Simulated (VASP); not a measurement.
# CmBi (Fm-3m) in VASP: single point with r2SCAN

Aim: the single point of CmBi with r2SCAN.

Everything below comes from runs of VASP 6.6.1. Logs are shortened: lines on timing, memory, paths and dates and some standing lists are left out, and cuts for length are marked.

## (1) The cell of the first run

It takes space group Fm-3m (No. 225, cubic). Conventional cell: a = 6.328 Å, b = 6.328 Å, c = 6.328 Å, α = 90.00°, β = 90.00°, γ = 90.00°. Cm (site symmetry m-3m) has 6 Bi at 3.16 Å within 4.2 Å. Bi (site symmetry m-3m) has 6 Cm at 3.16 Å within 4.2 Å.

## (2) Single point, r2SCAN, collinear spin

The input, POSCAR:

```
CmBi
1.0
    0.0000000000      3.1640000000      3.1640000000
    3.1640000000      0.0000000000      3.1640000000
    3.1640000000      3.1640000000      0.0000000000
Cm Bi
1 1
Direct
    0.5000000000      0.5000000000      0.5000000000
    0.0000000000      0.0000000000      0.0000000000
```

The input, INCAR.step1:

```
ALGO     = Normal         # electronic algorithm
EDIFF    = 1E-4           # SCF threshold, eV
ENCUT    = 520            # plane-wave cutoff, eV
GGA      = PE             # functional
ISMEAR   = -1             # smearing method
ISPIN    = 2              # spin polarisation
LASPH    = True           # aspherical terms in the spheres
LCHARG   = False          # write CHGCAR
LMAXMIX  = 6              # l up to which the mixer works
LREAL    = False          # projectors in reciprocal space
LWAVE    = True           # write WAVECAR
MAGMOM   = 7 0            # initial moments
NBANDS   = 28             # bands
NELM     = 150            # most SCF steps
PREC     = Accurate       # precision mode
SIGMA    = 0.05           # smearing width, eV
```

The input, INCAR.step2:

```
ALGO     = Normal         # electronic algorithm
EDIFF    = 1E-7           # SCF threshold, eV
ENCUT    = 520            # plane-wave cutoff, eV
ISIF     = 2              # what is computed and relaxed
ISMEAR   = -1             # smearing method
ISPIN    = 2              # spin polarisation
ISTART   = 1            
LASPH    = True           # aspherical terms in the spheres
LCHARG   = True           # write CHGCAR
LELF     = True           # ELF
LMAXMIX  = 6              # l up to which the mixer works
LMIXTAU  = True         
LORBIT   = 11             # projections on sites
LREAL    = False          # projectors in reciprocal space
LVHAR    = True         
LWAVE    = False          # write WAVECAR
MAGMOM   = 7 0            # initial moments
METAGGA  = R2SCAN         # meta-GGA
NBANDS   = 28             # bands
NELM     = 150            # most SCF steps
PREC     = Accurate       # precision mode
SIGMA    = 0.05           # smearing width, eV
```

The input, KPOINTS:

```
k-points
0
Gamma
  10 10 10
```

Potentials or basis: VASP PAW PBE potentials, release 64 (Cm, Bi_d).

Launch:

```console
$ cat potpaw_PBE.64/Cm/POTCAR potpaw_PBE.64/Bi_d/POTCAR > POTCAR
$ cp INCAR.step1 INCAR
$ mpirun -np 1 vasp_std > vasp.out
$ cp INCAR.step2 INCAR
$ mpirun -np 1 vasp_std > vasp.out
```

OUTCAR:

```text
EDIFF = 1E-7
   ENCUT = 520
   ISIF = 2
   ISMEAR = -1
   ISPIN = 2
   ISTART = 1
   LASPH = True
   LORBIT = 11
   LREAL = False
   METAGGA = R2SCAN
   NELM = 150
   PREC = Accurate

 ion  position               nearest neighbor table
   1  0.500  0.500  0.500-   2 3.16   2 3.16   2 3.16   2 3.16   2 3.16   2 3.16
   2  0.000  0.000  0.000-   1 3.16   1 3.16   1 3.16   1 3.16   1 3.16   1 3.16

  LATTYP: Found a face centered cubic cell.
 ALAT       =     6.3280000000

  Lattice vectors:

 A1 = (   0.0000000000,   3.1640000000,   3.1640000000)
 A2 = (   3.1640000000,   0.0000000000,   3.1640000000)
 A3 = (   3.1640000000,   3.1640000000,   0.0000000000)

Analysis of symmetry for initial positions (statically):
=====================================================================
 Subroutine PRICEL returns:
 Original cell was already a primitive cell.

 Routine SETGRP: Setting up the symmetry group for a
 face centered cubic supercell.

 Subroutine GETGRP returns: Found 48 space group operations
 (whereof 48 operations were pure point group operations)
 out of a pool of 48 trial point group operations.

The static configuration has the point symmetry O_h .

Analysis of symmetry for dynamics (positions and initial velocities):
=====================================================================
 Subroutine PRICEL returns:
 Original cell was already a primitive cell.

 Routine SETGRP: Setting up the symmetry group for a
 face centered cubic supercell.

 Subroutine GETGRP returns: Found 48 space group operations
 (whereof 48 operations were pure point group operations)
 out of a pool of 48 trial point group operations.

The dynamic configuration has the point symmetry O_h .

Analysis of structural, dynamic, and magnetic symmetry:
=====================================================================
 Subroutine PRICEL returns:
 Original cell was already a primitive cell.

 Routine SETGRP: Setting up the symmetry group for a
 face centered cubic supercell.

 Subroutine GETGRP returns: Found 48 space group operations
 (whereof 48 operations were pure point group operations)
 out of a pool of 48 trial point group operations.

The overall configuration has the point symmetry O_h .

 Subroutine INISYM returns: Found 48 space group operations
 (whereof 48 operations are pure point group operations),
 and found     1 'primitive' translations

----------------------------------------------------------------------------------------

                                     Primitive cell

  volume of cell :      63.3489

  direct lattice vectors                    reciprocal lattice vectors
     0.000000000  3.164000000  3.164000000    -0.158027813  0.158027813  0.158027813
     3.164000000  0.000000000  3.164000000     0.158027813 -0.158027813  0.158027813
     3.164000000  3.164000000  0.000000000     0.158027813  0.158027813 -0.158027813

  length of vectors
     4.474571711  4.474571711  4.474571711     0.273712201  0.273712201  0.273712201

  position of ions in fractional coordinates (direct lattice)
     0.500000000  0.500000000  0.500000000
     0.000000000  0.000000000  0.000000000

  ion indices of the primitive-cell ions
   primitive index   ion index
                 1           1
                 2           2

----------------------------------------------------------------------------------------

 KPOINTS: k-points

Automatic generation of k-mesh.
 Grid dimensions read from file:
 generate k-points for:   10   10   10

 Generating k-lattice:

  Cartesian coordinates                     Fractional coordinates (reciprocal lattice)
    -0.015802781  0.015802781  0.015802781     0.100000000  0.000000000  0.000000000
     0.015802781 -0.015802781  0.015802781     0.000000000  0.100000000  0.000000000
     0.015802781  0.015802781 -0.015802781     0.000000000  0.000000000  0.100000000

  Length of vectors
     0.027371220  0.027371220  0.027371220

  Shift w.r.t. Gamma in fractional coordinates (k-lattice)
     0.000000000  0.000000000  0.000000000

 Subroutine IBZKPT returns following result:
 ===========================================

 Found     47 irreducible k-points:

 Following reciprocal coordinates:
            Coordinates               Weight
  0.000000  0.000000  0.000000      1.000000
  0.100000  0.000000  0.000000      8.000000
  0.200000  0.000000  0.000000      8.000000
  0.300000  0.000000  0.000000      8.000000
  0.400000  0.000000  0.000000      8.000000
  0.500000  0.000000  0.000000      4.000000
[... 16 lines left out ...]
  0.300000  0.300000  0.000000      6.000000
  0.400000  0.300000  0.000000     24.000000
 [... further k-points ...]
   k-points           NKPTS =     47   k-points in BZ     NKDIM =     47   number of bands    NBANDS=     28
   number of dos      NEDOS =    301   number of ions     NIONS =      2
   total plane-waves  NPLWV =  46656
   dimension x,y,z NGX =    36 NGY =   36 NGZ =   36
   dimension x,y,z NGXF=    72 NGYF=   72 NGZF=   72
   ions per type =               1   1
   NGX,Y,Z   is equivalent  to a cutoff of  13.38, 13.38, 13.38 a.u.
   NGXF,Y,Z  is equivalent  to a cutoff of  26.75, 26.75, 26.75 a.u.
 SYSTEM =  unknown system
   PREC   = accura    normal or accurate (medium, high low for compatibility)
   ISTART =      1    job   : 0-new  1-cont  2-samecut
   ICHARG =      0    charge: 1-file 2-atom 10-const
   ISPIN  =      2    spin polarized calculation?
   LNONCOLLINEAR =      F non collinear calculations
   LSORBIT =      F    spin-orbit coupling
   LASPH  =      T    aspherical Exc in radial PAW
   ENCUT  =  520.0 eV  38.22 Ry    6.18 a.u.   8.32  8.32  8.32*2*pi/ulx,y,z
   NELM   =    150;   NELMIN=  2; NELMDL=  0     # of ELM steps
   EDIFF  = 0.1E-06   stopping-criterion for ELM
   LREAL  =      F    real-space projection
   EDIFFG = 0.1E-05   stopping-criterion for IOM
   NSW    =      0    number of steps for IOM
   IBRION =     -1    ionic relax: 0-MD 1-quasi-New 2-CG
   NFREE  =      0    steps in history (QN), initial steepest desc. (CG)
   ISIF   =      2    stress and relaxation
   ISYM   =      2    0-nonsym 1-usesym 2-fastsym
   POTIM  = 0.5000    time-step for ionic-motion
   TEBEG  =    0.0;   TEEND  =   0.0 temperature during run
   PSTRESS=    0.0 pullay stress
   NELECT =      33.0000    total number of electrons
   NUPDOWN=      -1.0000    fix difference up-down
   EMIN   =  10.00;   EMAX   =-10.00  energy-range for DOS
   EFERMI =   0.00;   METHOD = LEGACY
   ISMEAR =    -1;   SIGMA  =   0.05  broadening in eV -4-tet -1-fermi 0-gaus
   EFERMI_NEDOS =   21; number of points for ismear=-14 and -15
   IALGO  =     38    algorithm
   IMIX   =      4    mixing-type and parameters
     AMIX     =   0.40;   BMIX     =  1.00
     AMIX_MAG =   1.60;   BMIX_MAG =  1.00
  volume/ion in A,a.u.               =      31.67       213.75
  Fermi-wavevector in a.u.,A,eV,Ry     =   1.317244  2.489231 23.607913  1.735133
  Thomas-Fermi vector in A             =   2.447299
   LORBIT       =     11    0 simple, 1 ext, 2 COOP (PROOUT), +10 PAW based schemes
   METAGGA = R2SCAN    functional components
   LHFCALC =     F    Hartree Fock is set to
   AEXX    =    0.0000 exact exchange contribution
   IVDW    =     0    specifies the selected vdW correction
   LEPSILON=     F    determine dielectric tensor
   LRPA    =     F    only Hartree local field effects (RPA)
 spin polarized calculation
  energy-cutoff  :      520.00
  volume of cell :       63.35
 maximum number of plane-waves:      1724
 NGX is ok and might be reduce to    36
   NGX = 17   NGY = 17   NGZ = 17

 number of electron      33.0000001 magnetization       6.9979653

 Free energy of the ion-electron system (eV)
  ---------------------------------------------------
  ext. energy  EPLUGINS =         0.00000000
  ---------------------------------------------------
  free energy    TOTEN  =      -155.14093165 eV

  energy without entropy =     -155.13942798  energy(sigma->0) =     -155.14017982

 E-fermi :   8.3114     XC(G=0): -11.0025

 val. band max:        8.3059878275   @ k =   0.5000   0.4000   0.0000
 cond. band min:       8.3667383216   @ k =   0.5000   0.5000   0.0000
 fundamental gap:      0.0607504941
 Fermi energy:         8.3113536587

 spin component 1

 k-point     1 :       0.0000    0.0000    0.0000
  band No.  band energies     occupation
      1     -45.7998      1.00000
      2     -14.8794      1.00000
      3     -14.8794      1.00000
      4     -14.8794      1.00000
      5     -14.3754      1.00000
      6     -14.3754      1.00000
[... 20 lines left out ...]
     27      14.9770      0.00000
     28      20.4263      0.00000
[... 683 lines left out ...]
 k-point    24 :       0.4000    0.3000    0.0000
  band No.  band energies     occupation
      1     -45.7978      1.00000
      2     -15.1087      1.00000
      3     -14.9590      1.00000
      4     -14.9457      1.00000
      5     -14.3335      1.00000
      6     -14.3054      1.00000
[... 20 lines left out ...]
     27      17.7285      0.00000
     28      18.4009      0.00000

 [... further k-points ...]

 spin component 2

 k-point     1 :       0.0000    0.0000    0.0000
  band No.  band energies     occupation
      1     -41.2429      1.00000
      2     -14.3917      1.00000
      3     -14.3917      1.00000
      4     -14.3248      1.00000
      5     -14.3248      1.00000
      6     -14.3248      1.00000
[... 20 lines left out ...]
     27      15.6888      0.00000
     28      21.7500      0.00000
[... 683 lines left out ...]
 k-point    24 :       0.4000    0.3000    0.0000
  band No.  band energies     occupation
      1     -41.2396      1.00000
      2     -14.4314      1.00000
      3     -14.3939      1.00000
      4     -14.3301      1.00000
      5     -14.3109      1.00000
      6     -14.3097      1.00000
[... 20 lines left out ...]
     27      18.5340      0.00000
     28      19.0115      0.00000

 [... further k-points ...]
[... 5 lines left out ...]
  --------------------------------------------------------------------------------------
  -------------------------------------------------------------------------------------
  Total        1.1354978      1.1354978      1.1354978      0.0000000      0.0000000      0.0000000
  in kB       28.7182164     28.7182164     28.7182164      0.0000000      0.0000000      0.0000000
  external PRESSURE =      28.7182164 kB  Pullay stress =       0.0000000 kB

 VOLUME and BASIS-vectors are now :
 -----------------------------------------------------------------------------
  energy-cutoff  :      520.00
  volume of cell :       63.35
      direct lattice vectors                 reciprocal lattice vectors
     0.000000000  3.164000000  3.164000000    -0.158027813  0.158027813  0.158027813
     3.164000000  0.000000000  3.164000000     0.158027813 -0.158027813  0.158027813
     3.164000000  3.164000000  0.000000000     0.158027813  0.158027813 -0.158027813

 POSITION                                       TOTAL-FORCE (eV/Angst)
 -----------------------------------------------------------------------------------
      3.16400      3.16400      3.16400         0.000000      0.000000     -0.000000
      0.00000      0.00000      0.00000         0.000000      0.000000      0.000000
 -----------------------------------------------------------------------------------
    total drift:                                0.000000      0.000000      0.000000

  FREE ENERGIE OF THE ION-ELECTRON SYSTEM (eV)
  ---------------------------------------------------
  free  energy   TOTEN  =      -155.1409316507 eV

  energy  without entropy=     -155.1394279795  energy(sigma->0) =     -155.14017982

 total charge

# of ion       s       p       d       f       tot
--------------------------------------------------
    1        2.151   6.317   0.696   6.975  16.138
    2        1.390   1.838   9.870   0.000  13.098
--------------------------------------------------
tot          3.540   8.155  10.565   6.975  29.236

 magnetization (x)

# of ion       s       p       d       f       tot
--------------------------------------------------
    1        0.028  -0.358   0.173   6.756   6.598
    2       -0.008  -0.124   0.012   0.000  -0.120
--------------------------------------------------
tot          0.020  -0.482   0.185   6.756   6.478
```

Wall time 17 min (1 thread of Intel Xeon Platinum 8259CL at 2.50GHz (Skylake/Cascade Lake), shared host); peak memory 0.37 GiB.

Results:

```
Free energy                                           : -155.1409 eV
Pressure                                              : 2.9 GPa
Band gap on the k mesh                                : zero (filled and empty bands overlap)
Net moment                                            : 7.00 μB per cell
Site moments                                          : Cm +6.60; Bi -0.12 μB
Valence electrons inside the program's atomic spheres : Cm 16.14; Bi 13.10
```

Caveat: the magnetic or orbital state may not be the lowest; the PAW data sets were made with another functional, which shifts forces and pressure a little; spin-orbit coupling is left out, which moves the levels of the heavy elements.

The gap in the log of VASP goes by the Fermi energy; the results here count the filled bands.